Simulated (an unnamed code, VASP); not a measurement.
# H3C2O (liquid gamma-butyrolactone at 300 K): VASP beside the unnamed code

One calculation is typed for both programs; each brings its own data sets. How far apart do they land? The cell is taken from a series of runs on this material, whose earlier steps may have relaxed, scaled, displaced or heated it; both programs get it as it stands.

Calculated with the unnamed code; plane waves, with VASP 6.6.1 beside it; PBE with D4.

**1. Starting point**

The cell holds 120 atoms: 20 O, 40 C and 60 H. Its edges and angles: a = 10.815 Å, b = 10.815 Å, c = 10.815 Å, α = 90.0°, β = 90.0°, γ = 90.0°. As first built, before any earlier steps moved the atoms or strained the cell (in the runner's words): 10 gamma-butyrolactone placed at random, at 1.13 g/cm^3; overlaps pushed apart, then 10 ps at 450 K with MMFF94 bonds, angles, torsions, charges and radii (Halgren, J. Comput. Chem. 17, 490 (1996)) in harmonic and 12-6 forms. Snapshot after 20 ps at 300 K and fixed volume.

**2. The unnamed code: single point, PBE with D4**

The unnamed code runs on its default PAW (the set named soft_2) files.

With cell and atoms fixed, the geometry can't cause a difference; cores, projectors, grids and the points listed under the comparison can.

Contents of input.yaml:

```yaml
crystal:
  lattice:
    - [10.81536, 0.0, 0.0]
    - [0.0, 10.81536, 0.0]
    - [0.0, 0.0, 10.81536]
  atoms:
    - { symbol: O, position: [0.20671, 0.58363, 0.93945] }
    - { symbol: C, position: [0.12381, 0.55707, 0.86745] }
    - { symbol: C, position: [0.13206, 0.45204, 0.77223] }
    - { symbol: C, position: [0.99322, 0.42204, 0.75788] }
    - { symbol: C, position: [0.93912, 0.54978, 0.77942] }
    - { symbol: O, position: [0.01163, 0.61066, 0.87198] }
    - { symbol: H, position: [0.16933, 0.48022, 0.6816] }
    - { symbol: H, position: [0.17842, 0.37235, 0.80663] }
    - { symbol: H, position: [0.9691, 0.37738, 0.66855] }
    - { symbol: H, position: [0.96193, 0.35566, 0.82467] }
    - { symbol: H, position: [0.84288, 0.55993, 0.80941] }
    - { symbol: H, position: [0.93697, 0.59959, 0.69086] }
    - { symbol: O, position: [0.51152, 0.08479, 0.24827] }
    - { symbol: C, position: [0.59555, 0.02163, 0.2044] }
    - { symbol: C, position: [0.69148, 0.07685, 0.12402] }
    - { symbol: C, position: [0.78293, 0.97192, 0.12357] }
    - { symbol: C, position: [0.69454, 0.86113, 0.12716] }
    - { symbol: O, position: [0.59443, 0.89546, 0.20312] }
    - { symbol: H, position: [0.65663, 0.1032, 0.03075] }
    - { symbol: H, position: [0.72846, 0.16371, 0.16882] }
    - { symbol: H, position: [0.84766, 0.96211, 0.04803] }
    - { symbol: H, position: [0.8372, 0.97791, 0.20766] }
    - { symbol: H, position: [0.73947, 0.77712, 0.16352] }
    - { symbol: H, position: [0.65538, 0.84938, 0.03418] }
    - { symbol: O, position: [0.42155, 0.13903, 0.85893] }
    - { symbol: C, position: [0.37992, 0.04168, 0.89119] }
    - { symbol: C, position: [0.25347, 0.99213, 0.86559] }
    - { symbol: C, position: [0.24908, 0.89154, 0.95819] }
    - { symbol: C, position: [0.38084, 0.84983, 0.96697] }
    - { symbol: O, position: [0.4453, 0.95826, 0.96331] }
[... 84 atom lines left out ...]
    - { symbol: H, position: [0.01991, 0.33381, 0.30407] }
    - { symbol: H, position: [0.99168, 0.39595, 0.45708] }
    - { symbol: H, position: [0.92742, 0.14294, 0.34176] }
    - { symbol: H, position: [0.96138, 0.17494, 0.49024] }
    - { symbol: H, position: [0.78024, 0.23884, 0.54803] }
    - { symbol: H, position: [0.72914, 0.14962, 0.41294] }
kpoints:
  mp_grid: { grid: [1, 1, 1] }
hamiltonian:
  xc: pbe
  dispersion: d4
scf:
  occupations: { method: fixed }
output:
  forces: true
```

On the command line:

```sh
$ dft run input.yaml --threads 4 --pin off --max-ram 8192MiB --backend cpu --events-out ev --progress --plain --runs-dir out
```

Numbers of over 12 decimals in the logs are rounded to 6 here.

The log of the run:

```text
Engine: dft, aarch64-unknown-linux-gnu
Pseudopotentials: kind: paw
Pseudopotential: O, paw, valence charge 6, recommended cutoff 420 eV (normal), O.paw
Pseudopotential: C, paw, valence charge 4, recommended cutoff 420 eV (normal), C.paw
Pseudopotential: H, paw, valence charge 1, recommended cutoff 420 eV (normal), H.paw
Functional definition: PBE
  parameter kappa = 0.804
  parameter beta = 0.066725
  exchange = pbe_x(kappa = kappa, mu = beta*pi^2/3)
  correlation = pbe_c(beta = beta)
Crystal: 120 atoms, lattice volume = 1265.094 Å³
Basis set: ecut = 420 eV, 24837 PW (Γ), exchange–correlation on 150×150×150 points (8 copies of the dense FFT grid, shifted against one another)
Bands: 290, of which v1, the nominal top of the filled ones, is band 170 counted from 1 (169 counted from 0)
Symmetry: 1 space group operations
Space group: P1 (ITA 1), of the structure as read, at distance tolerance 1.1e-4 Å
k-points: 1
Non-local potential: O, projectors of the file, l = 0: 2, l = 1: 2, l = 2: 1
Non-local potential: C, projectors of the file, l = 0: 2, l = 1: 2, l = 2: 1
Non-local potential: H, projectors of the file, l = 0: 2, l = 1: 1
PAW form: soft (Blöchl's): semilocal exchange-correlation on the pseudo side does not see the compensation charge
PAW one-centre angular grid: O, 110 points (default); XC on 64 Gauss nodes
PAW one-centre angular grid: C, 110 points (default); XC on 64 Gauss nodes
PAW one-centre angular grid: H, 110 points (default); XC on 64 Gauss nodes
Initial density: superposition of atomic densities (neutral atoms: chi_scale 0, normalization atom), corrected by the library's trained network
Initial wavefunctions: pseudopotential atomic-orbital guess
Functional: x = pbe(κ = 0.804, μ = 0.219515), c = pbe(β = 0.066725)
SCF iter   1: F=—  HF=-22338.510119 eV  |F-HF|=—  |Δ(HF+E_count)|=         —  Δρ=6.32e-3  dr2=4.94e-1  ethr=1.77e-3  ⟨swp⟩=5.0  Hψ=925  notcnv=0  defer=115
preconditioner: auto → Resta (q_TF=auto, 2.192 Å⁻¹)  ε∞=2.3  [insulator: Δε(μ)=4.622 eV  Ē_g=16.597 eV  n_scr=250 (ndim 8)  ℏωp=19.3 eV  f_vac=0.248  ε∞_Penn≈2.3]
SCF iter   2: F=—  HF=-22338.437570 eV  |F-HF|=—  |Δ(HF+E_count)|=   7.25e-2  Δρ=3.51e-3  dr2=1.16e-1  ethr=1.45e-4  ⟨swp⟩=2.0  Hψ=462  notcnv=0  defer=116
SCF iter   3: F=—  HF=-22338.432672 eV  |F-HF|=—  |Δ(HF+E_count)|=   4.90e-3  Δρ=1.66e-3  dr2=3.65e-2  ethr=3.40e-5  ⟨swp⟩=2.0  Hψ=340  notcnv=0  defer=47
automatic band count: iteration 3 solves 219 bands in place of 290: the levels show a gap, and the empty bands left out lie too high to hold charge; the band table lists the bands solved (type scf.n_extra_bands for more)
SCF iter   4: F=—  HF=-22338.432311 eV  |F-HF|=—  |Δ(HF+E_count)|=   3.61e-4  Δρ=4.77e-4  dr2=3.52e-3  ethr=1.07e-5  ⟨swp⟩=3.0  Hψ=340  notcnv=0  defer=47
SCF iter   5: F=—  HF=-22338.432433 eV  |F-HF|=—  |Δ(HF+E_count)|=   1.21e-4  Δρ=2.51e-4  dr2=8.14e-4  ethr=1.04e-6  ⟨swp⟩=2.0  Hψ=394  notcnv=0  defer=47
SCF iter   6: F=—  HF=-22338.432362 eV  |F-HF|=—  |Δ(HF+E_count)|=   7.03e-5  Δρ=9.75e-5  dr2=1.20e-4  ethr=2.39e-7  ⟨swp⟩=2.0  Hψ=349  notcnv=0  defer=44
SCF iter   7: F=—  HF=-22338.432344 eV  |F-HF|=—  |Δ(HF+E_count)|=   1.78e-5  Δρ=4.82e-5  dr2=2.67e-5  ethr=3.52e-8  ⟨swp⟩=3.0  Hψ=344  notcnv=0  defer=43
SCF iter   8: F=—  HF=-22338.430865 eV  |F-HF|=—  |Δ(HF+E_count)|=   1.48e-3  Δρ=1.78e-5  dr2=3.33e-6  ethr=7.84e-9  ⟨swp⟩=3.0  Hψ=347  notcnv=0  defer=40
SCF iter   9: F=—  HF=-22338.430865 eV  |F-HF|=—  |Δ(HF+E_count)|=   2.90e-7  Δρ=5.10e-6  dr2=3.45e-7  ethr=9.79e-10  ⟨swp⟩=2.0  Hψ=333  notcnv=0  defer=40
SCF iter  10: F=-22338.430865 eV  HF=-22338.430865 eV  |F-HF|=7.25e-8  |Δ(HF+E_count)|=   4.80e-8  Δρ=2.85e-6  dr2=9.52e-8  ethr=2.94e-11  ⟨swp⟩=4.0  Hψ=701  notcnv=0
SCF 1 converged in 10 iterations: F = -22338.430865 eV  dr2 = 9.52e-8
  greatest PAW one-centre occupation: 0.879 electrons in one spin orbital (limit 2), on the O atom at site 24 (counted from 0), in its partial waves of l = 0
SCF converged after 10 iterations
Free energy (F): -22338.430865 eV
Harris-Foulkes:  -22338.430865 eV  (|F-HF|=7.25e-8)
Internal energy: -22338.430865 eV  (E = F + TS)
E sigma→0 (E₀):  -22338.430865 eV
Fermi energy:    -0.758776 eV
--- Per-component energies (eV) ---
  E_band       = -2765.036447
  E_kinetic    = 8003.453231
  E_local      = -26630.205343  (includes V_loc(G=0)·N_el)
  E_nonlocal   = 2156.936879
  E_hartree    = 9844.195888
  E_xc         = -3931.638164
  E_vxc        = -4949.088105  (∫ρ·V_xc dr)
  E_paw        = -7173.745281  (= ΣΔE_a)
  E_vpaw       = -1034.487391  (= ΣTr[D̂ρ^β])
  E_aug_tail   = -0.032895  (compensation charges beyond the density's cutoff)
  E_ewald      = -4601.536209
  E_disp       = -5.858972  (pairwise vdW)
  E_smearing   = -0.000000  (= −TS)
  E_closure    = 0.000000  (closes the sum)
  Σ components = -22338.430865   (vs F -22338.430865, Δ=0.00e0)
--- Forces (eV/Å), atoms counted from 1 ---
  atom   1  O     -0.48623367     0.33807201    -0.24730222
  atom   2  C      2.16956808    -0.72506088     0.71165814
  atom   3  C     -1.91656982     0.68166680    -0.19908090
  atom   4  C      0.06861144     0.02537931    -0.68593687
  atom   5  C     -1.87078766     0.02422442    -0.98067168
  atom   6  O      0.38312021    -0.14632431    -0.49529554
  atom   7  H      0.15421516     0.17200197     0.36458513
  atom   8  H      0.93008657    -0.44316654     0.39924180
  atom   9  H      0.08146940     0.62357662     0.16072548
  atom  10  H     -0.11034295    -0.36920277     0.89800857
  atom  11  H      0.01927244    -0.58341665     0.21681927
  atom  12  H      0.55943044     0.46990976     0.01673192
  atom  13  O      0.59879575    -1.13108613     0.53621759
  atom  14  C     -3.23586387     1.56760432    -0.30902560
  atom  15  C      1.61801242     1.03839127     0.07213465
  atom  16  C      0.14068574    -0.62001339    -0.12007268
  atom  17  C      1.39609718    -0.64867334    -0.84862154
  atom  18  O     -0.25768390     1.20606464     1.10973627
  atom  19  H     -0.17266518    -0.28953047     0.50608619
  atom  20  H     -0.40270957    -0.76274659    -0.48911011
  atom  21  H      0.13317947     0.27059325    -0.40149961
  atom  22  H      0.28607112    -0.21502858     0.48002124
  atom  23  H     -0.32197166     0.01314386    -0.17453384
  atom  24  H      0.22712945    -0.51259885    -0.12221034
[...]
atom 113  C     -0.63056031    -1.28195929     1.10884453
  atom 114  O     -0.47092961     1.57515512    -1.30491245
  atom 115  H      0.44814471     0.72016579     0.04320558
  atom 116  H     -0.08821762    -0.10570008    -0.54097779
  atom 117  H     -0.11026546     0.28621499    -0.70644620
  atom 118  H      0.06740943     0.34337031    -0.20393723
  atom 119  H     -0.84119938     0.31320404    -0.63473744
  atom 120  H     -0.50066548     0.29588654     0.36472065
  max |Σ_I F_I| component: 1.52e-4 eV/Å
```

Wall time 16 s (4 threads of Arm Neoverse N1, shared host); peak memory 1.3 GiB.

In the SCF lines HF is the Harris–Foulkes energy and dr2 the Hartree energy of the density residual, in eV; the loop may stop once dr2 is under the threshold and the program's other checks hold. Hψ counts applications of the Hamiltonian.

**3. VASP: single point, PBE with D4**

The same cell, functional and mesh now go to VASP, with its own data sets.

Lines of VASP's logs that name or quote its potential files are left out.

Contents of INCAR:

```
SYSTEM = H3C2O
PREC = Accurate
ENCUT = 520
EDIFF = 1E-06
NELM = 120
ISMEAR = 0
SIGMA = 0.01
LREAL = Auto
ALGO = Normal
GGA = PE
IVDW = 13
NBANDS = 256
LORBIT = 11
LWAVE = .FALSE.
LCHARG = .FALSE.
ISIF = 2
LASPH = .TRUE.
GGA_COMPAT = .FALSE.
EFERMI = MIDGAP
NCORE = 4
```

Contents of POSCAR:

```
H3C2O
1.0
   10.8153600000      0.0000000000      0.0000000000
    0.0000000000     10.8153600000      0.0000000000
    0.0000000000      0.0000000000     10.8153600000
O C H
20 40 60
Direct
    0.2067100000      0.5836300000      0.9394500000
    0.0116300000      0.6106600000      0.8719800000
    0.5115200000      0.0847900000      0.2482700000
    0.5944300000      0.8954600000      0.2031200000
    0.4215500000      0.1390300000      0.8589300000
    0.4453000000      0.9582600000      0.9633100000
    0.1930300000      0.5078300000      0.3872200000
    0.2696300000      0.6890600000      0.3229000000
    0.1938800000      0.0604900000      0.5894600000
    0.2411500000      0.2678400000      0.6057900000
    0.8897300000      0.9185800000      0.4989100000
    0.7758400000      0.0187400000      0.6507200000
    0.6008500000      0.7089900000      0.8299400000
    0.7333200000      0.7184700000      0.6579100000
    0.0112800000      0.2059300000      0.0215100000
    0.1190800000      0.1249600000      0.1873300000
    0.6713400000      0.3538400000      0.8105800000
    0.5120600000      0.4513900000      0.9080600000
    0.8355400000      0.5014900000      0.2761100000
    0.7410100000      0.3381600000      0.3829300000
    0.1238100000      0.5570700000      0.8674500000
    0.1320600000      0.4520400000      0.7722300000
    0.9932200000      0.4220400000      0.7578800000
    0.9391200000      0.5497800000      0.7794200000
    0.5955500000      0.0216300000      0.2044000000
    0.6914800000      0.0768500000      0.1240200000
    0.7829300000      0.9719200000      0.1235700000
    0.6945400000      0.8611300000      0.1271600000
    0.3799200000      0.0416800000      0.8911900000
    0.2534700000      0.9921300000      0.8655900000
[... 84 atom lines left out ...]
    0.0199100000      0.3338100000      0.3040700000
    0.9916800000      0.3959500000      0.4570800000
    0.9274200000      0.1429400000      0.3417600000
    0.9613800000      0.1749400000      0.4902400000
    0.7802400000      0.2388400000      0.5480300000
    0.7291400000      0.1496200000      0.4129400000
```

Contents of KPOINTS:

```
Automatic mesh
0
Gamma
1 1 1
0 0 0
```

Potentials, in the order of the species: O, C and H (PBE family, release 64).

On the command line:

```sh
$ mpirun -np 16 vasp_gam
```

The log of the run:

```text
[banner, memory and clock lines left out]
running   16 mpi-ranks, on    1 nodes
[...]
LDA part: xc-table for (Slater+PW92), standard interpolation
 POSCAR, INCAR and KPOINTS ok, starting setup
[...]
entering main loop
       N       E                     dE             d eps       ncg     rms          rms(c)
DAV:   1     0.254558293367E+04    0.25456E+04   -0.18209E+05   528   0.124E+03
DAV:   2    -0.488485044190E+03   -0.30341E+04   -0.28653E+04   648   0.297E+02
DAV:   3    -0.769603317902E+03   -0.28112E+03   -0.27849E+03   632   0.945E+01
DAV:   4    -0.775910125829E+03   -0.63068E+01   -0.62845E+01   648   0.156E+01
[...]
DAV:  18    -0.714054260752E+03    0.31382E-05   -0.13411E-05   648   0.103E-02    0.380E-03
DAV:  19    -0.714054258899E+03    0.18532E-05   -0.17266E-06   496   0.663E-03    0.235E-03
DAV:  20    -0.714054258533E+03    0.36661E-06   -0.19603E-06   536   0.361E-03
   1 F= -.71991015E+03 E0= -.71991015E+03  d E =0.000000E+00
```

From OUTCAR (step 3):

```text
  FREE ENERGIE OF THE ION-ELECTRON SYSTEM (eV)
  ---------------------------------------------------
  free  energy   TOTEN  =      -719.9101496295 eV

  energy  without entropy=     -719.9101496295  energy(sigma->0) =     -719.91014963
```

The run ends at a pressure of 2.97 GPa, with forces up to 3.7 eV/Å.

**4. Differences**

Known differences besides the potentials themselves: fixed occupations in the unnamed code, narrow Gaussian smearing in VASP; the cutoff is 420 eV in the unnamed code and 520 eV in VASP (PREC = Accurate, projectors in real space). Total energies have different zeros and are not compared.

Compared:

```csv
quantity,unnamed code,VASP,difference
gap on the k mesh (eV),4.165,4.158,+0.008
```

Forces on 10 of the 120 atoms, those with the largest forces and the largest differences (eV/Å; atoms numbered as in POSCAR):

```csv
atom,"unnamed code x, y, z","VASP x, y, z"
O5,"0.755, 0.871, -0.028","0.957, 1.365, -0.199"
O9,"-0.819, 0.459, 0.325","-1.155, 0.085, 0.318"
O11,"-0.836, 0.505, -0.946","-0.784, 0.326, -1.426"
O18,"-0.457, -1.210, -3.349","-0.559, -1.204, -3.468"
C25,"-3.236, 1.568, -0.309","-2.985, 1.502, -0.421"
C32,"-0.565, -3.228, -0.141","-0.615, -3.413, -0.097"
C44,"-2.517, 1.750, 1.696","-2.531, 1.776, 1.844"
C47,"1.049, -1.252, -3.322","1.047, -1.282, -3.342"
C56,"-0.962, -1.056, 3.152","-1.046, -0.959, 3.299"
C57,"-1.765, 3.472, -0.208","-1.664, 3.262, -0.123"
```

The forces differ by 101 meV/Å r.m.s., which is 10.6 % of the r.m.s. force of 0.956 eV/Å (both taken over all components). A gap on the mesh is an upper bound, since the band edges may lie between its points.

**5. Results**

| Property | Result |
| --- | --- |
| r.m.s. force difference (single point, PBE with D4) | 11 % of the r.m.s. force |

What this shows: The r.m.s. force difference is 11 % of the r.m.s. force (single point, PBE with D4), beyond the 3 % picked in this series as the mark of a large difference. What causes the difference of the single point, PBE with D4 pair stays open here. How closely two codes agree says nothing of how well the functional describes the real material.

[Lines on the potential files, build, host, timing and source positions are cut from VASP's logs without a mark.]

[Logs are printed without paths, hosts, clocks, repeated set-up lines and the standing remarks that a program may print on its own settings, such as how far it seeks lower states.]

[Hosts, paths, dates, database ids (printed as entryN), source tags and the programs' standing remarks are cut or masked in the printed files.]

[VASP runs that did not converge can be left out without a line of their own.]

[The MMFF94 radii named for the starting cell were scaled by 0.96; in molecules described by MMFF94, hydrogen bound to N, O or S took a small fixed 12-6 site in their place.]
